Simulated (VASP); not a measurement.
# CsO (Immm) in VASP: single point with LDA

Aim: the single point of CsO with LDA.

Everything below comes from runs of VASP 6.6.1. Logs are shortened: lines on timing, memory, paths and dates and some standing lists are left out, and cuts for length are marked.

### 1 The cell of the first run

The structure is orthorhombic, space group Immm (No. 71). The conventional cell has a = 4.316 Å, b = 6.456 Å, c = 7.548 Å, α = 90.00°, β = 90.00°, γ = 90.00°. Within 3.9 Å of Cs (site symmetry mm2) lie 6 O at 2.94 to 3.13 Å and 6 Cs at 3.71 to 3.88 Å. O (site symmetry m2m) has 1 O at 1.50 Å within 2.0 Å.

### 2 Single point, LDA

Contents of INCAR:

```
PREC = Accurate
ENCUT = 910
EDIFF = 1E-6
ISMEAR = 0
SIGMA = 0.01
LREAL = False
LASPH = True
NELM = 120
ALGO = Normal
ISIF = 2
LWAVE = False
LCHARG = True
LELF = True
LVHAR = True
NBANDS = 23
GGA_COMPAT = False
```

Contents of KPOINTS:

```
Automatic mesh
0
Gamma
  8 8 8
```

Contents of POSCAR:

```
CsO
1.0
   -2.1579541537      3.2278746093      3.7741586344
    2.1579541537     -3.2278746093      3.7741586344
    2.1579541537      3.2278746093     -3.7741586344
Cs O
2 2
Direct
    0.2541453650      0.2541453650      0.0000000000
    0.7458546350      0.7458546350      0.0000000000
    0.6159206114      0.0000000000      0.6159206114
    0.3840793886      0.0000000000      0.3840793886
```

Potentials or basis: VASP PAW LDA potentials, release 64 (Cs_sv, O_h).

On the command line:

```sh
> cat potpaw_LDA.64/Cs_sv/POTCAR potpaw_LDA.64/O_h/POTCAR > POTCAR
> mpirun -np 1 vasp_std > vasp.out
```

OUTCAR:

```text
PREC = Accurate
   ENCUT = 910
   EDIFF = 1E-6
   ISMEAR = 0
   LREAL = False
   LASPH = True
   NELM = 120
   ISIF = 2

 ion  position               nearest neighbor table
   1  0.254  0.254  0.000-
   2  0.746  0.746  0.000-
   3  0.616  0.000  0.616-   4 1.50
   4  0.384  0.000  0.384-   3 1.50

  LATTYP: Found a body centered orthorhombic cell.
 ALAT       =     4.3159083074
 B/A-ratio  =     1.4958031447
 C/A-ratio  =     1.7489521860

  Lattice vectors:

 A1 = (  -2.1579541537,   3.2278746093,   3.7741586344)
 A2 = (   2.1579541537,  -3.2278746093,   3.7741586344)
 A3 = (   2.1579541537,   3.2278746093,  -3.7741586344)

Analysis of symmetry for initial positions (statically):
=====================================================================
 Subroutine PRICEL returns:
 Original cell was already a primitive cell.

 Routine SETGRP: Setting up the symmetry group for a
 body centered orthorhombic supercell.

 Subroutine GETGRP returns: Found  8 space group operations
 (whereof  8 operations were pure point group operations)
 out of a pool of  8 trial point group operations.

The static configuration has the point symmetry D_2h.

Analysis of symmetry for dynamics (positions and initial velocities):
=====================================================================
 Subroutine PRICEL returns:
 Original cell was already a primitive cell.

 Routine SETGRP: Setting up the symmetry group for a
 body centered orthorhombic supercell.

 Subroutine GETGRP returns: Found  8 space group operations
 (whereof  8 operations were pure point group operations)
 out of a pool of  8 trial point group operations.

The dynamic configuration has the point symmetry D_2h.

 Subroutine INISYM returns: Found  8 space group operations
 (whereof  8 operations are pure point group operations),
 and found     1 'primitive' translations

----------------------------------------------------------------------------------------

                                     Primitive cell

  volume of cell :     105.1572

  direct lattice vectors                    reciprocal lattice vectors
    -2.157954154  3.227874609  3.774158634     0.000000000  0.154900689  0.132479858
     2.157954154 -3.227874609  3.774158634     0.231700937  0.000000000  0.132479858
     2.157954154  3.227874609 -3.774158634     0.231700937  0.154900689  0.000000000

  length of vectors
     5.414814311  5.414814311  5.414814311     0.203826240  0.266901175  0.278710509

  position of ions in fractional coordinates (direct lattice)
     0.254145365  0.254145365  0.000000000
     0.745854635  0.745854635  0.000000000
     0.615920611  0.000000000  0.615920611
     0.384079389  0.000000000  0.384079389

  ion indices of the primitive-cell ions
   primitive index   ion index
                 1           1
                 2           2
                 3           3
                 4           4

----------------------------------------------------------------------------------------

 KPOINTS: Automatic mesh

Automatic generation of k-mesh.
 Grid dimensions read from file:
 generate k-points for:    8    8    8

 Generating k-lattice:

  Cartesian coordinates                     Fractional coordinates (reciprocal lattice)
     0.000000000  0.019362586  0.016559982     0.125000000  0.000000000  0.000000000
     0.028962617  0.000000000  0.016559982     0.000000000  0.125000000  0.000000000
     0.028962617  0.019362586  0.000000000     0.000000000  0.000000000  0.125000000

  Length of vectors
     0.025478280  0.033362647  0.034838814

  Shift w.r.t. Gamma in fractional coordinates (k-lattice)
     0.000000000  0.000000000  0.000000000

 Subroutine IBZKPT returns following result:
 ===========================================

 Found     95 irreducible k-points:

 Following reciprocal coordinates:
            Coordinates               Weight
  0.000000  0.000000  0.000000      1.000000
  0.125000  0.000000  0.000000      4.000000
  0.250000  0.000000  0.000000      4.000000
  0.375000  0.000000 -0.000000      4.000000
  0.500000  0.000000  0.000000      2.000000
  0.000000  0.125000  0.000000      4.000000
[... 16 lines left out ...]
  0.125000  0.375000  0.000000      8.000000
  0.250000  0.375000  0.000000      8.000000
 [... further k-points ...]
   k-points           NKPTS =     95   k-points in BZ     NKDIM =     95   number of bands    NBANDS=     23
   number of dos      NEDOS =    301   number of ions     NIONS =      4
   total plane-waves  NPLWV = 157464
   dimension x,y,z NGX =    54 NGY =   54 NGZ =   54
   dimension x,y,z NGXF=   108 NGYF=  108 NGZF=  108
   ions per type =               2   2
   NGX,Y,Z   is equivalent  to a cutoff of  16.58, 16.58, 16.58 a.u.
   NGXF,Y,Z  is equivalent  to a cutoff of  33.16, 33.16, 33.16 a.u.
 SYSTEM =  unknown system
   PREC   = accura    normal or accurate (medium, high low for compatibility)
   ISTART =      0    job   : 0-new  1-cont  2-samecut
   ICHARG =      2    charge: 1-file 2-atom 10-const
   ISPIN  =      1    spin polarized calculation?
   LNONCOLLINEAR =      F non collinear calculations
   LSORBIT =      F    spin-orbit coupling
   LASPH  =      T    aspherical Exc in radial PAW
   ENCUT  =  910.0 eV  66.88 Ry    8.18 a.u.  13.32 13.32 13.32*2*pi/ulx,y,z
   NELM   =    120;   NELMIN=  2; NELMDL= -5     # of ELM steps
   EDIFF  = 0.1E-05   stopping-criterion for ELM
   LREAL  =      F    real-space projection
   EDIFFG = 0.1E-04   stopping-criterion for IOM
   NSW    =      0    number of steps for IOM
   IBRION =     -1    ionic relax: 0-MD 1-quasi-New 2-CG
   NFREE  =      0    steps in history (QN), initial steepest desc. (CG)
   ISIF   =      2    stress and relaxation
   ISYM   =      2    0-nonsym 1-usesym 2-fastsym
   POTIM  = 0.5000    time-step for ionic-motion
   TEBEG  =    0.0;   TEEND  =   0.0 temperature during run
   PSTRESS=    0.0 pullay stress
   NELECT =      30.0000    total number of electrons
   NUPDOWN=      -1.0000    fix difference up-down
   EMIN   =  10.00;   EMAX   =-10.00  energy-range for DOS
   EFERMI =   0.00;   METHOD = LEGACY
   ISMEAR =     0;   SIGMA  =   0.01  broadening in eV -4-tet -1-fermi 0-gaus
   EFERMI_NEDOS =   21; number of points for ismear=-14 and -15
   IALGO  =     38    algorithm
   IMIX   =      4    mixing-type and parameters
     AMIX     =   0.40;   BMIX     =  1.00
     AMIX_MAG =   1.60;   BMIX_MAG =  1.00
  volume/ion in A,a.u.               =      26.29       177.41
  Fermi-wavevector in a.u.,A,eV,Ry     =   1.077711  2.036578 15.802631  1.161461
  Thomas-Fermi vector in A             =   2.213630
   LORBIT       =      0    0 simple, 1 ext, 2 COOP (PROOUT), +10 PAW based schemes
   GGA     = CA    functional components
   LHFCALC =     F    Hartree Fock is set to
   AEXX    =    0.0000 exact exchange contribution
   IVDW    =     0    specifies the selected vdW correction
   LEPSILON=     F    determine dielectric tensor
   LRPA    =     F    only Hartree local field effects (RPA)
 non-spin polarized calculation
 Gauss-broadening in eV      SIGMA  =   0.01
  energy-cutoff  :      910.00
  volume of cell :      105.16
 maximum number of plane-waves:      6608
 NGX is ok and might be reduce to    54
   NGX = 27   NGY = 27   NGZ = 27

 number of electron      30.0000001 magnetization

 Free energy of the ion-electron system (eV)
  ---------------------------------------------------
  ext. energy  EPLUGINS =         0.00000000
  ---------------------------------------------------
  free energy    TOTEN  =       -17.93659414 eV

  energy without entropy =      -17.93659414  energy(sigma->0) =      -17.93659414

 E-fermi :   2.4871     XC(G=0):  -8.8747

 val. band max:        2.3826887037   @ k =   0.0000   0.0000   0.0000
 cond. band min:       3.9077410429   @ k =   0.1250  -0.1250   0.1250
 fundamental gap:      1.5250523392
 Fermi energy:         2.4870519697

 k-point     1 :       0.0000    0.0000    0.0000
  band No.  band energies     occupation
      1     -19.7741      2.00000
      2     -19.1236      2.00000
      3     -17.6573      2.00000
      4     -11.6939      2.00000
      5      -7.0063      2.00000
      6      -6.7877      2.00000
[... 15 lines left out ...]
     22       8.4799      0.00000
     23       8.8617      0.00000

 k-point     2 :       0.1250    0.0000    0.0000
  band No.  band energies     occupation
      1     -19.7496      2.00000
      2     -19.1437      2.00000
      3     -17.6686      2.00000
      4     -11.7001      2.00000
      5      -6.9496      2.00000
      6      -6.7365      2.00000
[... 15 lines left out ...]
     22       8.4777      0.00000
     23       8.8430      0.00000

 k-point     3 :       0.2500    0.0000    0.0000
  band No.  band energies     occupation
      1     -19.6811      2.00000
      2     -19.2016      2.00000
      3     -17.6961      2.00000
      4     -11.7133      2.00000
      5      -6.8128      2.00000
      6      -6.5840      2.00000
[... 15 lines left out ...]
     22       8.4718      0.00000
     23       8.7407      0.00000

 k-point     4 :       0.3750    0.0000   -0.0000
  band No.  band energies     occupation
      1     -19.5858      2.00000
      2     -19.2863      2.00000
      3     -17.7235      2.00000
      4     -11.7243      2.00000
      5      -6.6309      2.00000
      6      -6.3850      2.00000
[... 15 lines left out ...]
     22       8.4652      0.00000
     23       8.6589      0.00000

 k-point     5 :       0.5000    0.0000    0.0000
  band No.  band energies     occupation
      1     -19.5216      2.00000
      2     -19.3462      2.00000
      3     -17.7348      2.00000
      4     -11.7283      2.00000
      5      -6.4319      2.00000
      6      -6.3812      2.00000
[... 15 lines left out ...]
     22       8.6175      0.00000
     23       8.6651      0.00000

 k-point     6 :       0.0000    0.1250    0.0000
  band No.  band energies     occupation
      1     -19.7287      2.00000
      2     -19.1355      2.00000
      3     -17.6907      2.00000
      4     -11.6977      2.00000
      5      -6.9385      2.00000
      6      -6.8236      2.00000
[... 15 lines left out ...]
     22       8.1326      0.00000
     23       9.0421      0.00000

 k-point     7 :       0.1250    0.1250    0.0000
  band No.  band energies     occupation
      1     -19.6848      2.00000
      2     -19.1709      2.00000
      3     -17.7098      2.00000
      4     -11.7115      2.00000
      5      -6.8991      2.00000
      6      -6.6835      2.00000
[... 353 lines left out ...]
     22       8.2917      0.00000
     23       8.6273      0.00000

 k-point    21 :      -0.1250    0.2500    0.0000
  band No.  band energies     occupation
      1     -19.6244      2.00000
      2     -19.1538      2.00000
      3     -17.7745      2.00000
      4     -11.6938      2.00000
      5      -6.9741      2.00000
      6      -6.8205      2.00000
[... 15 lines left out ...]
     22       8.1872      0.00000
     23       9.4592      0.00000

 k-point    22 :       0.0000    0.3750   -0.0000
  band No.  band energies     occupation
      1     -19.4480      2.00000
      2     -19.2219      2.00000
      3     -17.8880      2.00000
      4     -11.7141      2.00000
      5      -6.7673      2.00000
      6      -6.7051      2.00000
[... 15 lines left out ...]
     22       8.4199      0.00000
     23       9.1512      0.00000

 k-point    23 :       0.1250    0.3750    0.0000
  band No.  band energies     occupation
      1     -19.3969      2.00000
      2     -19.2606      2.00000
      3     -17.9074      2.00000
      4     -11.7197      2.00000
      5      -6.8836      2.00000
      6      -6.6328      2.00000
[... 15 lines left out ...]
     22       8.8693      0.00000
     23       8.9884      0.00000

 k-point    24 :       0.2500    0.3750    0.0000
  band No.  band energies     occupation
      1     -19.3444      2.00000
      2     -19.3004      2.00000
      3     -17.9264      2.00000
      4     -11.7150      2.00000
      5      -7.0250      2.00000
      6      -6.8161      2.00000
[... 15 lines left out ...]
     22       9.1346      0.00000
     23       9.3137      0.00000

 [... further k-points ...]
[... 5 lines left out ...]
  --------------------------------------------------------------------------------------
  -------------------------------------------------------------------------------------
  Total       -1.6875789     -2.3238116     -1.9961273      0.0000000      0.0000000      0.0000000
  in kB      -25.7119875    -35.4056435    -30.4130381      0.0000000      0.0000000      0.0000000
  external PRESSURE =     -30.5102230 kB  Pullay stress =       0.0000000 kB

 VOLUME and BASIS-vectors are now :
 -----------------------------------------------------------------------------
  energy-cutoff  :      910.00
  volume of cell :      105.16
      direct lattice vectors                 reciprocal lattice vectors
    -2.157954154  3.227874609  3.774158634     0.000000000  0.154900689  0.132479858
     2.157954154 -3.227874609  3.774158634     0.231700937  0.000000000  0.132479858
     2.157954154  3.227874609 -3.774158634     0.231700937  0.154900689  0.000000000

 POSITION                                       TOTAL-FORCE (eV/Angst)
 -----------------------------------------------------------------------------------
      0.00000      0.00000      1.91837         0.000000     -0.000000      0.124827
      0.00000      0.00000      5.62995        -0.000000     -0.000000     -0.124827
      0.00000      3.97623      0.00000         0.000000     -0.470328     -0.000000
      0.00000      2.47952      0.00000         0.000000      0.470328     -0.000000
 -----------------------------------------------------------------------------------
    total drift:                               -0.000000     -0.000000      0.000000

  FREE ENERGIE OF THE ION-ELECTRON SYSTEM (eV)
  ---------------------------------------------------
  free  energy   TOTEN  =       -17.9365941429 eV

  energy  without entropy=      -17.9365941429  energy(sigma->0) =      -17.93659414
```

Run time: 13 min. Hardware: 1 thread of Intel Xeon Platinum 8488C (Sapphire Rapids), shared host; peak memory 0.61 GiB.

What came out:

| Item | Value |
| --- | --- |
| Free energy | -17.9366 eV |
| Pressure | -3.1 GPa |
| Largest force | 0.470 eV/Å |
| Band gap on the k mesh | 1.52 eV (least direct gap 1.61 eV) |

Forces in eV/Å, atoms in the order of the input:
```
Cs   0.000  0.000  0.125
Cs   0.000  0.000 -0.125
O    0.000 -0.470  0.000
O    0.000  0.470  0.000
```

Stress tensor (GPa, compression positive):
```
-2.57  0.00  0.00
 0.00 -3.54  0.00
 0.00  0.00 -3.04
```

Caveat: the cutoff is under 1.25 times the usual one of these potentials, so pressure, stress and relaxed cells hold a basis-set (Pulay) error; the cell stands under tension; spin-orbit coupling is left out, which moves the levels of the heavy elements. A k mesh can miss the band edges.
